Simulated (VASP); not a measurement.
# ZrIr2 (R-3m) in VASP: single point with r2SCAN

Aim: the single point of ZrIr2 with r2SCAN.

Program: VASP 6.6.1. These are calculated values, not measurements. Logs are shortened: lines on timing, memory, paths and dates and some standing lists are left out, and cuts for length are marked.

### Step 1. The cell of the first run

Symmetry: R-3m, No. 166, trigonal system. Conventional cell: a = 5.378 Å, b = 5.378 Å, c = 12.533 Å, α = 90.00°, β = 90.00°, γ = 120.00°. Within 4.0 Å of Zr (site symmetry 3m) lie 12 Ir at 3.03 to 3.15 Å and 4 Zr at 3.16 to 3.27 Å. Within 3.4 Å of Ir (site symmetry 2/m) lie 6 Ir at 2.60 to 2.69 Å and 6 Zr at 3.03 to 3.12 Å. Within 3.4 Å of Ir (site symmetry -3m) lie 6 Ir at 2.60 Å and 6 Zr at 3.15 Å.

### Step 2. Single point, r2SCAN (biaxial strain in the a-b plane: +3.0 %, then relaxed in part)

POSCAR

```
ZrIr2
1.0
    0.0000000000      3.8030726633      3.8030726633
    3.8030726633      0.0000000000      3.8030726633
    3.6797025388      3.6797025388      0.1233701245
Zr Ir
2 4
Direct
    0.4988370619      0.4988370619      0.5034888142
    0.7511629381      0.7511629381      0.7465111858
    0.1250000000      0.1250000000      0.1250000000
    0.6250000000      0.1250000000      0.1250000000
    0.1250000000      0.1250000000      0.6250000000
    0.1250000000      0.6250000000      0.1250000000
```

INCAR.step1

```
ALGO     = Normal         # electronic algorithm
EDIFF    = 1E-4           # SCF threshold, eV
ENCUT    = 520            # plane-wave cutoff, eV
GGA      = PE             # functional
ISMEAR   = 0              # smearing method
LASPH    = T              # aspherical terms in the spheres
LCHARG   = F              # write CHGCAR
LREAL    = F              # projectors in reciprocal space
LWAVE    = T              # write WAVECAR
NBANDS   = 39             # bands
NELM     = 100            # most SCF steps
PREC     = Accurate       # precision mode
SIGMA    = 0.1            # smearing width, eV
```

INCAR.step2

```
ALGO     = Normal         # electronic algorithm
EDIFF    = 1E-6           # SCF threshold, eV
ENCUT    = 520            # plane-wave cutoff, eV
ISIF     = 2              # what is computed and relaxed
ISMEAR   = 0              # smearing method
ISTART   = 1            
LASPH    = T              # aspherical terms in the spheres
LCHARG   = T              # write CHGCAR
LELF     = T              # ELF
LMIXTAU  = T            
LREAL    = F              # projectors in reciprocal space
LVHAR    = T            
LWAVE    = F              # write WAVECAR
METAGGA  = R2SCAN         # meta-GGA
NBANDS   = 39             # bands
NELM     = 100            # most SCF steps
PREC     = Accurate       # precision mode
SIGMA    = 0.1            # smearing width, eV
```

KPOINTS

```
k-points
0
Gamma
  8 8 8
```

Potentials or basis: VASP PAW PBE potentials, release 64 (Zr_sv, Ir).

Run with:

```sh
$ cat potpaw_PBE.64/Zr_sv/POTCAR potpaw_PBE.64/Ir/POTCAR > POTCAR
$ cp INCAR.step1 INCAR
$ mpirun -np 1 vasp_std > vasp.out
$ cp INCAR.step2 INCAR
$ mpirun -np 1 vasp_std > vasp.out
```

OUTCAR:

```text
EDIFF = 1E-6
   ENCUT = 520
   ISIF = 2
   ISMEAR = 0
   ISTART = 1
   LASPH = T
   LREAL = F
   METAGGA = R2SCAN
   NELM = 100
   PREC = Accurate

 ion  position               nearest neighbor table
   1  0.499  0.499  0.503-   3 3.03   4 3.03   6 3.03   4 3.12   6 3.12   3 3.12   3 3.12   4 3.12
                             6 3.12   5 3.15   5 3.15   5 3.15   2 3.16   2 3.27   2 3.27   2 3.27
   2  0.751  0.751  0.747-   3 3.03   4 3.03   6 3.03   6 3.12   4 3.12   3 3.12   3 3.12   4 3.12
                             6 3.12   5 3.15   5 3.15   5 3.15   1 3.16   1 3.27   1 3.27   1 3.27
   3  0.125  0.125  0.125-   5 2.60   5 2.60   6 2.69   4 2.69   6 2.69   4 2.69   1 3.03   2 3.03
                             1 3.12   2 3.12   1 3.12   2 3.12
   4  0.625  0.125  0.125-   5 2.60   5 2.60   6 2.69   3 2.69   3 2.69   6 2.69   1 3.03   2 3.03
                             2 3.12   1 3.12   2 3.12   1 3.12
   5  0.125  0.125  0.625-   3 2.60   3 2.60   4 2.60   6 2.60   6 2.60   4 2.60   1 3.15   2 3.15
                             1 3.15   2 3.15   1 3.15   2 3.15
   6  0.125  0.625  0.125-   5 2.60   5 2.60   3 2.69   4 2.69   3 2.69   4 2.69   1 3.03   2 3.03
                             2 3.12   1 3.12   1 3.12   2 3.12

  LATTYP: Found a trigonal (rhomboedric) cell.
 ALAT       =     5.2053474174
 COS(alpha) =     0.4662107721

  Lattice vectors:

 A1 = (   3.6797025388,  -0.1233701245,  -3.6797025388)
 A2 = (  -0.1233701245,   3.6797025388,  -3.6797025388)
 A3 = (   3.6797025388,   3.6797025388,   0.1233701245)

Analysis of symmetry for initial positions (statically):
=====================================================================
 Subroutine PRICEL returns:
 Original cell was already a primitive cell.

 Routine SETGRP: Setting up the symmetry group for a
 trigonal (rhombohedral) supercell.

 Subroutine GETGRP returns: Found 12 space group operations
 (whereof  6 operations were pure point group operations)
 out of a pool of 12 trial point group operations.

The static configuration has the point symmetry C_3v.
 The point group associated with its full space group is D_3d.

Analysis of symmetry for dynamics (positions and initial velocities):
=====================================================================
 Subroutine PRICEL returns:
 Original cell was already a primitive cell.

 Routine SETGRP: Setting up the symmetry group for a
 trigonal (rhombohedral) supercell.

 Subroutine GETGRP returns: Found 12 space group operations
 (whereof  6 operations were pure point group operations)
 out of a pool of 12 trial point group operations.

The dynamic configuration has the point symmetry C_3v.
 The point group associated with its full space group is D_3d.

 Subroutine INISYM returns: Found 12 space group operations
 (whereof  6 operations are pure point group operations),
 and found     1 'primitive' translations

----------------------------------------------------------------------------------------

                                     Primitive cell

  volume of cell :     104.6574

  direct lattice vectors                    reciprocal lattice vectors
     0.000000000  3.803072663  3.803072663    -0.133714170  0.129231108  0.133714170
     3.803072663  0.000000000  3.803072663     0.129231108 -0.133714170  0.133714170
     3.679702539  3.679702539  0.123370124     0.138197232  0.138197232 -0.138197232

  length of vectors
     5.378356939  5.378356939  5.205347417     0.229040690  0.229040690  0.239364627

  position of ions in fractional coordinates (direct lattice)
     0.498837062  0.498837062  0.503488814
     0.751162938  0.751162938  0.746511186
     0.125000000  0.125000000  0.125000000
     0.625000000  0.125000000  0.125000000
     0.125000000  0.125000000  0.625000000
     0.125000000  0.625000000  0.125000000

  ion indices of the primitive-cell ions
   primitive index   ion index
                 1           1
                 2           2
                 3           3
                 4           4
                 5           5
                 6           6

----------------------------------------------------------------------------------------

 KPOINTS: k-points

Automatic generation of k-mesh.
 Grid dimensions read from file:
 generate k-points for:    8    8    8

 Generating k-lattice:

  Cartesian coordinates                     Fractional coordinates (reciprocal lattice)
    -0.016714271  0.016153889  0.016714271     0.125000000  0.000000000 -0.000000000
     0.016153889 -0.016714271  0.016714271     0.000000000  0.125000000 -0.000000000
     0.017274654  0.017274654 -0.017274654     0.000000000  0.000000000  0.125000000

  Length of vectors
     0.028630086  0.028630086  0.029920578

  Shift w.r.t. Gamma in fractional coordinates (k-lattice)
     0.000000000  0.000000000  0.000000000

 Subroutine IBZKPT returns following result:
 ===========================================

 Found     65 irreducible k-points:

 Following reciprocal coordinates:
            Coordinates               Weight
  0.000000  0.000000  0.000000      1.000000
  0.125000  0.000000 -0.000000      6.000000
  0.250000  0.000000 -0.000000      6.000000
  0.375000  0.000000 -0.000000      6.000000
  0.500000  0.000000 -0.000000      3.000000
  0.125000  0.125000 -0.000000      6.000000
[... 16 lines left out ...]
  0.250000  0.000000  0.125000      6.000000
  0.375000  0.000000  0.125000      6.000000
 [... further k-points ...]
   k-points           NKPTS =     65   k-points in BZ     NKDIM =     65   number of bands    NBANDS=     39
   number of dos      NEDOS =    301   number of ions     NIONS =      6
   total plane-waves  NPLWV =  64000
   dimension x,y,z NGX =    40 NGY =   40 NGZ =   40
   dimension x,y,z NGXF=    80 NGYF=   80 NGZF=   80
   ions per type =               2   4
   NGX,Y,Z   is equivalent  to a cutoff of  12.36, 12.36, 12.78 a.u.
   NGXF,Y,Z  is equivalent  to a cutoff of  24.73, 24.73, 25.55 a.u.
 SYSTEM =  unknown system
   PREC   = accura    normal or accurate (medium, high low for compatibility)
   ISTART =      1    job   : 0-new  1-cont  2-samecut
   ICHARG =      0    charge: 1-file 2-atom 10-const
   ISPIN  =      1    spin polarized calculation?
   LNONCOLLINEAR =      F non collinear calculations
   LSORBIT =      F    spin-orbit coupling
   LASPH  =      T    aspherical Exc in radial PAW
   ENCUT  =  520.0 eV  38.22 Ry    6.18 a.u.  10.00 10.00  9.68*2*pi/ulx,y,z
   NELM   =    100;   NELMIN=  2; NELMDL=  0     # of ELM steps
   EDIFF  = 0.1E-05   stopping-criterion for ELM
   LREAL  =      F    real-space projection
   EDIFFG = 0.1E-04   stopping-criterion for IOM
   NSW    =      0    number of steps for IOM
   IBRION =     -1    ionic relax: 0-MD 1-quasi-New 2-CG
   NFREE  =      0    steps in history (QN), initial steepest desc. (CG)
   ISIF   =      2    stress and relaxation
   ISYM   =      2    0-nonsym 1-usesym 2-fastsym
   POTIM  = 0.5000    time-step for ionic-motion
   TEBEG  =    0.0;   TEEND  =   0.0 temperature during run
   PSTRESS=    0.0 pullay stress
   NELECT =      60.0000    total number of electrons
   NUPDOWN=      -1.0000    fix difference up-down
   EMIN   =  10.00;   EMAX   =-10.00  energy-range for DOS
   EFERMI =   0.00;   METHOD = LEGACY
   ISMEAR =     0;   SIGMA  =   0.10  broadening in eV -4-tet -1-fermi 0-gaus
   EFERMI_NEDOS =   21; number of points for ismear=-14 and -15
   IALGO  =     38    algorithm
   IMIX   =      4    mixing-type and parameters
     AMIX     =   0.40;   BMIX     =  1.00
     AMIX_MAG =   1.60;   BMIX_MAG =  1.00
  volume/ion in A,a.u.               =      17.44       117.71
  Fermi-wavevector in a.u.,A,eV,Ry     =   1.359989  2.570006 25.164915  1.849569
  Thomas-Fermi vector in A             =   2.486689
   LORBIT       =      0    0 simple, 1 ext, 2 COOP (PROOUT), +10 PAW based schemes
   METAGGA = R2SCAN    functional components
   LHFCALC =     F    Hartree Fock is set to
   AEXX    =    0.0000 exact exchange contribution
   IVDW    =     0    specifies the selected vdW correction
   LEPSILON=     F    determine dielectric tensor
   LRPA    =     F    only Hartree local field effects (RPA)
 non-spin polarized calculation
 Gauss-broadening in eV      SIGMA  =   0.10
  energy-cutoff  :      520.00
  volume of cell :      104.66
 maximum number of plane-waves:      2838
   NGX = 21   NGY = 21   NGZ = 19

 number of electron      60.0000003 magnetization

 Free energy of the ion-electron system (eV)
  ---------------------------------------------------
  ext. energy  EPLUGINS =         0.00000000
  ---------------------------------------------------
  free energy    TOTEN  =      -259.29963885 eV

  energy without entropy =     -259.26443181  energy(sigma->0) =     -259.28203533

 E-fermi :   9.4226     XC(G=0): -13.7314

 val. band max:        9.4185424726   @ k =  -0.2500  -0.3750   0.1250
 cond. band min:       9.4250097198   @ k =  -0.1250   0.3750   0.1250
 fundamental gap:      0.0064672472
 Fermi energy:         9.4225834713

 k-point     1 :       0.0000    0.0000    0.0000
  band No.  band energies     occupation
      1     -41.8922      2.00000
      2     -41.8082      2.00000
      3     -19.2944      2.00000
      4     -19.2691      2.00000
      5     -19.2691      2.00000
      6     -19.0482      2.00000
[... 31 lines left out ...]
     38      11.7645      0.00000
     39      13.2678      0.00000

 k-point     2 :       0.1250    0.0000   -0.0000
  band No.  band energies     occupation
      1     -41.8899      2.00000
      2     -41.8105      2.00000
      3     -19.2965      2.00000
      4     -19.2719      2.00000
      5     -19.2673      2.00000
      6     -19.0511      2.00000
[... 31 lines left out ...]
     38      11.7629      0.00000
     39      13.1538      0.00000

 k-point     3 :       0.2500    0.0000   -0.0000
  band No.  band energies     occupation
      1     -41.8839      2.00000
      2     -41.8164      2.00000
      3     -19.3018      2.00000
      4     -19.2783      2.00000
      5     -19.2655      2.00000
      6     -19.0556      2.00000
[... 31 lines left out ...]
     38      12.2730      0.00000
     39      12.9645      0.00000

 k-point     4 :       0.3750    0.0000   -0.0000
  band No.  band energies     occupation
      1     -41.8766      2.00000
      2     -41.8236      2.00000
      3     -19.3070      2.00000
      4     -19.2842      2.00000
      5     -19.2683      2.00000
      6     -19.0557      2.00000
[... 31 lines left out ...]
     38      11.8696      0.00000
     39      13.0128      0.00000
[... 754 lines left out ...]
     38      11.5678      0.00000
     39      13.1086      0.00000

 k-point    23 :       0.2500    0.0000    0.1250
  band No.  band energies     occupation
      1     -41.8844      2.00000
      2     -41.8159      2.00000
      3     -19.3060      2.00000
      4     -19.2853      2.00000
      5     -19.2491      2.00000
      6     -19.0696      2.00000
[... 31 lines left out ...]
     38      12.5176      0.00000
     39      13.0065      0.00000

 k-point    24 :       0.3750    0.0000    0.1250
  band No.  band energies     occupation
      1     -41.8772      2.00000
      2     -41.8229      2.00000
      3     -19.3164      2.00000
      4     -19.2910      2.00000
      5     -19.2436      2.00000
      6     -19.0756      2.00000
[... 31 lines left out ...]
     38      12.5625      0.00000
     39      12.8675      0.00000

 [... further k-points ...]
[... 5 lines left out ...]
  --------------------------------------------------------------------------------------
  -------------------------------------------------------------------------------------
  Total       -5.1858860     -5.1858860     -5.1858860      2.8846273     -2.8846273     -2.8846273
  in kB      -79.3896054    -79.3896054    -79.3896054     44.1601341    -44.1601341    -44.1601341
  external PRESSURE =     -79.3896054 kB  Pullay stress =       0.0000000 kB

 VOLUME and BASIS-vectors are now :
 -----------------------------------------------------------------------------
  energy-cutoff  :      520.00
  volume of cell :      104.66
      direct lattice vectors                 reciprocal lattice vectors
     0.000000000  3.803072663  3.803072663    -0.133714170  0.129231108  0.133714170
     3.803072663  0.000000000  3.803072663     0.129231108 -0.133714170  0.133714170
     3.679702539  3.679702539  0.123370124     0.138197232  0.138197232 -0.138197232

 POSITION                                       TOTAL-FORCE (eV/Angst)
 -----------------------------------------------------------------------------------
      3.74980      3.74980      3.85634         0.000457      0.000457     -0.000457
      5.60367      5.60367      5.80555        -0.000457     -0.000457      0.000457
      0.93535      0.93535      0.96619         0.000000     -0.000000      0.000000
      0.93535      2.83688      2.86773         0.000000     -0.000000      0.000000
      2.77520      2.77520      1.02787         0.000000     -0.000000      0.000000
      2.83688      0.93535      2.86773         0.000000     -0.000000      0.000000
 -----------------------------------------------------------------------------------
    total drift:                                0.000001      0.000001      0.000000

  FREE ENERGIE OF THE ION-ELECTRON SYSTEM (eV)
  ---------------------------------------------------
  free  energy   TOTEN  =      -259.2996388499 eV

  energy  without entropy=     -259.2644318091  energy(sigma->0) =     -259.28203533
```

Run time: 20 min. Hardware: 1 thread of Oxide Virtual Turin-like, shared host; peak memory 0.38 GiB.

What came out:

* Free energy: -259.2996 eV
* Pressure: -7.9 GPa
* Band gap on the k mesh: zero (bands 30 and 31 overlap by 1.00 eV)

Stress tensor (GPa, compression positive):
```
-7.94  4.42 -4.42
 4.42 -7.94 -4.42
-4.42 -4.42 -7.94
```

Levels at points of the mesh, in eV from the Fermi level:
```
           k point  band 28  band 29  band 30  band 31  band 32  band 33
(0.00, 0.00, 0.00)    -1.06    -0.72    -0.72    -0.69     1.02     1.45
(0.50, 0.00, 0.00)    -0.57    -0.40     0.06     0.07     0.42     0.61
(0.50, 0.50, 0.00)    -1.03    -0.79    -0.68    -0.29    -0.02     1.27
(0.00, 0.00, 0.50)    -0.78    -0.78     0.03     0.03     0.37     0.37
```

Caveat: the cell differs from its parent crystal (biaxial strain in the a-b plane: +3.0 %, then relaxed in part); the cell stands under tension; the PAW data sets were made with another functional, which shifts forces and pressure a little; spin-orbit coupling is left out, which moves the levels of the heavy elements.
